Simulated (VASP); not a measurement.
# RbBH4 (F-43m) in VASP: single point with PBEsol

Aim: the single point of RbBH4 with PBEsol.

Everything below comes from runs of VASP 6.6.1. Logs are shortened: lines on timing, memory, paths and dates and some standing lists are left out, and cuts for length are marked.

**1. The cell of the first run**

The structure is cubic, space group F-43m (No. 216). Conventional cell: a = 6.906 Å, b = 6.906 Å, c = 6.906 Å, α = 90.00°, β = 90.00°, γ = 90.00°. Within 3.8 Å of Rb (site symmetry -43m) lie 12 H at 2.92 Å and 6 B at 3.45 Å. Within 1.6 Å of B (site symmetry -43m) lie 4 H at 1.23 Å. Within 1.6 Å of H (site symmetry 3m) lie 1 B at 1.23 Å.

**2. Single point, PBEsol**

File INCAR:

```
PREC = Accurate
ENCUT = 520
EDIFF = 1E-6
ISMEAR = 0
SIGMA = 0.01
LREAL = False
LASPH = True
NELM = 100
ALGO = Normal
ISIF = 2
LWAVE = False
LCHARG = False
GGA = PS
NBANDS = 17
```

File KPOINTS:

```
regular mesh
0
Gamma
  5 5 5
```

File POSCAR:

```
RbBH4
1.0
    0.0000000000      3.4532402200      3.4532402200
    3.4532402200      0.0000000000      3.4532402200
    3.4532402200      3.4532402200      0.0000000000
Rb B H
1 1 4
Direct
    0.0000000000      0.0000000000      0.0000000000
    0.5000000000      0.5000000000      0.5000000000
    0.6024152006      0.6024152006      0.6024152006
    0.1927543981      0.6024152006      0.6024152006
    0.6024152006      0.6024152006      0.1927543981
    0.6024152006      0.1927543981      0.6024152006
```

Potentials or basis: VASP PAW PBE potentials, release 64 (Rb_sv, B, H).

Started as:

```bash
> cat potpaw_PBE.64/Rb_sv/POTCAR potpaw_PBE.64/B/POTCAR potpaw_PBE.64/H/POTCAR > POTCAR
> mpirun -np 1 vasp_std > vasp.out
```

OUTCAR:

```text
PREC = Accurate
   ENCUT = 520
   EDIFF = 1E-6
   ISMEAR = 0
   LREAL = False
   LASPH = True
   NELM = 100
   ISIF = 2
   GGA = PS

 ion  position               nearest neighbor table
   1  0.000  0.000  0.000-   5 2.92   6 2.92   4 2.92   5 2.92   4 2.92   6 2.92   3 2.92   3 2.92
                             3 2.92   4 2.92   5 2.92   6 2.92   2 3.45   2 3.45   2 3.45   2 3.45
   2  0.500  0.500  0.500-   3 1.23   4 1.23   5 1.23   6 1.23   1 3.45   1 3.45   1 3.45   1 3.45
                             1 3.45   1 3.45
   3  0.602  0.602  0.602-   2 1.23   1 2.92   1 2.92   1 2.92
   4  0.193  0.602  0.602-   2 1.23   1 2.92   1 2.92   1 2.92
   5  0.602  0.602  0.193-   2 1.23   1 2.92   1 2.92   1 2.92
   6  0.602  0.193  0.602-   2 1.23   1 2.92   1 2.92   1 2.92

  LATTYP: Found a face centered cubic cell.
 ALAT       =     6.9064804400

  Lattice vectors:

 A1 = (   0.0000000000,   3.4532402200,   3.4532402200)
 A2 = (   3.4532402200,   0.0000000000,   3.4532402200)
 A3 = (   3.4532402200,   3.4532402200,   0.0000000000)

Analysis of symmetry for initial positions (statically):
=====================================================================
 Subroutine PRICEL returns:
 Original cell was already a primitive cell.

 Routine SETGRP: Setting up the symmetry group for a
 face centered cubic supercell.

 Subroutine GETGRP returns: Found 24 space group operations
 (whereof 24 operations were pure point group operations)
 out of a pool of 48 trial point group operations.

The static configuration has the point symmetry T_d .

Analysis of symmetry for dynamics (positions and initial velocities):
=====================================================================
 Subroutine PRICEL returns:
 Original cell was already a primitive cell.

 Routine SETGRP: Setting up the symmetry group for a
 face centered cubic supercell.

 Subroutine GETGRP returns: Found 24 space group operations
 (whereof 24 operations were pure point group operations)
 out of a pool of 48 trial point group operations.

The dynamic configuration has the point symmetry T_d .

 Subroutine INISYM returns: Found 24 space group operations
 (whereof 24 operations are pure point group operations),
 and found     1 'primitive' translations

----------------------------------------------------------------------------------------

                                     Primitive cell

  volume of cell :      82.3589

  direct lattice vectors                    reciprocal lattice vectors
     0.000000000  3.453240220  3.453240220    -0.144791549  0.144791549  0.144791549
     3.453240220  0.000000000  3.453240220     0.144791549 -0.144791549  0.144791549
     3.453240220  3.453240220  0.000000000     0.144791549  0.144791549 -0.144791549

  length of vectors
     4.883619153  4.883619153  4.883619153     0.250786319  0.250786319  0.250786319

  position of ions in fractional coordinates (direct lattice)
     0.000000000  0.000000000  0.000000000
     0.500000000  0.500000000  0.500000000
     0.602415201  0.602415201  0.602415201
     0.192754398  0.602415201  0.602415201
     0.602415201  0.602415201  0.192754398
     0.602415201  0.192754398  0.602415201

  ion indices of the primitive-cell ions
   primitive index   ion index
                 1           1
                 2           2
                 3           3
                 4           4
                 5           5
                 6           6

----------------------------------------------------------------------------------------

 KPOINTS: regular mesh

Automatic generation of k-mesh.
 Grid dimensions read from file:
 generate k-points for:    5    5    5

 Generating k-lattice:

  Cartesian coordinates                     Fractional coordinates (reciprocal lattice)
    -0.028958310  0.028958310  0.028958310     0.200000000  0.000000000  0.000000000
     0.028958310 -0.028958310  0.028958310     0.000000000  0.200000000  0.000000000
     0.028958310  0.028958310 -0.028958310     0.000000000  0.000000000  0.200000000

  Length of vectors
     0.050157264  0.050157264  0.050157264

  Shift w.r.t. Gamma in fractional coordinates (k-lattice)
     0.000000000  0.000000000  0.000000000

 Subroutine IBZKPT returns following result:
 ===========================================

 Found     10 irreducible k-points:

 Following reciprocal coordinates:
            Coordinates               Weight
  0.000000  0.000000  0.000000      1.000000
  0.200000  0.000000  0.000000      8.000000
  0.400000  0.000000  0.000000      8.000000
  0.200000  0.200000  0.000000      6.000000
  0.400000  0.200000  0.000000     24.000000
 -0.400000  0.200000  0.000000     24.000000
 -0.200000  0.200000  0.000000     12.000000
  0.400000  0.400000  0.000000      6.000000
 -0.400000  0.400000  0.000000     12.000000
 -0.400000  0.400000  0.200000     24.000000
   k-points           NKPTS =     10   k-points in BZ     NKDIM =     10   number of bands    NBANDS=     17
   number of dos      NEDOS =    301   number of ions     NIONS =      6
   total plane-waves  NPLWV =  46656
   dimension x,y,z NGX =    36 NGY =   36 NGZ =   36
   dimension x,y,z NGXF=    72 NGYF=   72 NGZF=   72
   ions per type =               1   1   4
   NGX,Y,Z   is equivalent  to a cutoff of  12.25, 12.25, 12.25 a.u.
   NGXF,Y,Z  is equivalent  to a cutoff of  24.51, 24.51, 24.51 a.u.
 SYSTEM =  unknown system
   PREC   = accura    normal or accurate (medium, high low for compatibility)
   ISTART =      0    job   : 0-new  1-cont  2-samecut
   ICHARG =      2    charge: 1-file 2-atom 10-const
   ISPIN  =      1    spin polarized calculation?
   LNONCOLLINEAR =      F non collinear calculations
   LSORBIT =      F    spin-orbit coupling
   LASPH  =      T    aspherical Exc in radial PAW
   ENCUT  =  520.0 eV  38.22 Ry    6.18 a.u.   9.08  9.08  9.08*2*pi/ulx,y,z
   NELM   =    100;   NELMIN=  2; NELMDL= -5     # of ELM steps
   EDIFF  = 0.1E-05   stopping-criterion for ELM
   LREAL  =      F    real-space projection
   EDIFFG = 0.1E-04   stopping-criterion for IOM
   NSW    =      0    number of steps for IOM
   IBRION =     -1    ionic relax: 0-MD 1-quasi-New 2-CG
   NFREE  =      0    steps in history (QN), initial steepest desc. (CG)
   ISIF   =      2    stress and relaxation
   ISYM   =      2    0-nonsym 1-usesym 2-fastsym
   POTIM  = 0.5000    time-step for ionic-motion
   TEBEG  =    0.0;   TEEND  =   0.0 temperature during run
   PSTRESS=    0.0 pullay stress
   NELECT =      16.0000    total number of electrons
   NUPDOWN=      -1.0000    fix difference up-down
   EMIN   =  10.00;   EMAX   =-10.00  energy-range for DOS
   EFERMI =   0.00;   METHOD = LEGACY
   ISMEAR =     0;   SIGMA  =   0.01  broadening in eV -4-tet -1-fermi 0-gaus
   EFERMI_NEDOS =   21; number of points for ismear=-14 and -15
   IALGO  =     38    algorithm
   IMIX   =      4    mixing-type and parameters
     AMIX     =   0.40;   BMIX     =  1.00
     AMIX_MAG =   1.60;   BMIX_MAG =  1.00
  volume/ion in A,a.u.               =      13.73        92.63
  Fermi-wavevector in a.u.,A,eV,Ry     =   0.948152  1.791748 12.231536  0.898993
  Thomas-Fermi vector in A             =   2.076313
   LORBIT       =      0    0 simple, 1 ext, 2 COOP (PROOUT), +10 PAW based schemes
   GGA     = PS    functional components
   LHFCALC =     F    Hartree Fock is set to
   AEXX    =    0.0000 exact exchange contribution
   IVDW    =     0    specifies the selected vdW correction
   LEPSILON=     F    determine dielectric tensor
   LRPA    =     F    only Hartree local field effects (RPA)
 non-spin polarized calculation
 Gauss-broadening in eV      SIGMA  =   0.01
  energy-cutoff  :      520.00
  volume of cell :       82.36
 maximum number of plane-waves:      2232
   NGX = 19   NGY = 19   NGZ = 19

 number of electron      15.9999999 magnetization

 Free energy of the ion-electron system (eV)
  ---------------------------------------------------
  ext. energy  EPLUGINS =         0.00000000
  ---------------------------------------------------
  free energy    TOTEN  =       -23.47747853 eV

  energy without entropy =      -23.47747853  energy(sigma->0) =      -23.47747853

 E-fermi :  -3.3448     XC(G=0):  -7.4105

 val. band max:       -3.4196290363   @ k =   0.0000   0.0000   0.0000
 cond. band min:       2.5435014358   @ k =   0.4000   0.4000   0.0000
 fundamental gap:      5.9631304722
 Fermi energy:        -3.3448331274

 k-point     1 :       0.0000    0.0000    0.0000
  band No.  band energies     occupation
      1     -27.0445      2.00000
      2     -11.1293      2.00000
      3     -11.1293      2.00000
      4     -11.1293      2.00000
      5      -9.1320      2.00000
      6      -3.4196      2.00000
[... 9 lines left out ...]
     16      11.2890      0.00000
     17      11.2890      0.00000

 k-point     2 :       0.2000    0.0000    0.0000
  band No.  band energies     occupation
      1     -27.0417      2.00000
      2     -11.2785      2.00000
      3     -11.1336      2.00000
      4     -11.1336      2.00000
      5      -8.8667      2.00000
      6      -3.8172      2.00000
[... 9 lines left out ...]
     16       9.5545      0.00000
     17      10.2249      0.00000

 k-point     3 :       0.4000    0.0000    0.0000
  band No.  band energies     occupation
      1     -27.0370      2.00000
      2     -11.4737      2.00000
      3     -11.1403      2.00000
      4     -11.1403      2.00000
      5      -8.4508      2.00000
      6      -4.4229      2.00000
[... 112 lines left out ...]
 k-point     9 :      -0.4000    0.4000    0.0000
  band No.  band energies     occupation
      1     -27.0337      2.00000
      2     -11.3142      2.00000
      3     -11.2752      2.00000
      4     -11.1907      2.00000
      5      -8.6386      2.00000
      6      -4.1893      2.00000
[... 9 lines left out ...]
     16       8.8688      0.00000
     17       9.0216      0.00000

 k-point    10 :      -0.4000    0.4000    0.2000
  band No.  band energies     occupation
      1     -27.0343      2.00000
      2     -11.3491      2.00000
      3     -11.2407      2.00000
      4     -11.1992      2.00000
      5      -8.5686      2.00000
      6      -4.2314      2.00000
[... 9 lines left out ...]
     16       8.5837      0.00000
     17       8.7917      0.00000

------------------------ aborting loop because EDIFF is reached ----------------------------------------

  FORCE on cell =-STRESS in cart. coord.  units (eV):
  Direction    XX          YY          ZZ          XY          YZ          ZX
  --------------------------------------------------------------------------------------
  -------------------------------------------------------------------------------------
  Total        0.1231930      0.1231930      0.1231930     -0.0000000     -0.0000000      0.0000000
  in kB        2.3965485      2.3965485      2.3965485     -0.0000000     -0.0000000      0.0000000
  external PRESSURE =       2.3965485 kB  Pullay stress =       0.0000000 kB

 VOLUME and BASIS-vectors are now :
 -----------------------------------------------------------------------------
  energy-cutoff  :      520.00
  volume of cell :       82.36
      direct lattice vectors                 reciprocal lattice vectors
     0.000000000  3.453240220  3.453240220    -0.144791549  0.144791549  0.144791549
     3.453240220  0.000000000  3.453240220     0.144791549 -0.144791549  0.144791549
     3.453240220  3.453240220  0.000000000     0.144791549  0.144791549 -0.144791549

 POSITION                                       TOTAL-FORCE (eV/Angst)
 -----------------------------------------------------------------------------------
      0.00000      0.00000      0.00000         0.000000      0.000000      0.000000
      3.45324      3.45324      3.45324         0.000000      0.000000     -0.000000
      4.16057      4.16057      4.16057         0.122395      0.122395      0.122395
      4.16057      2.74591      2.74591         0.122395     -0.122395     -0.122395
      2.74591      2.74591      4.16057        -0.122395     -0.122395      0.122395
      2.74591      4.16057      2.74591        -0.122395      0.122395     -0.122395
 -----------------------------------------------------------------------------------
    total drift:                               -0.000000     -0.000000     -0.000000

  FREE ENERGIE OF THE ION-ELECTRON SYSTEM (eV)
  ---------------------------------------------------
  free  energy   TOTEN  =       -23.4774785339 eV

  energy  without entropy=      -23.4774785339  energy(sigma->0) =      -23.47747853
```

Run time: 18 s. Hardware: 1 thread of Intel Xeon 6975P-C, shared host; peak memory 0.21 GiB.

What came out:

```
Free energy            : -23.4775 eV
Pressure               : 0.2 GPa
Largest force          : 0.212 eV/Å
Band gap on the k mesh : 5.96 eV (least direct gap 6.07 eV)
```

Forces in eV/Å, atoms in the order of the input:
```
Rb   0.000  0.000  0.000
B    0.000  0.000  0.000
H    0.122  0.122  0.122
H    0.122 -0.122 -0.122
H   -0.122 -0.122  0.122
H   -0.122  0.122 -0.122
```

Caveat: the PAW data sets were made with another functional, which shifts forces and pressure a little. A k mesh can miss the band edges.
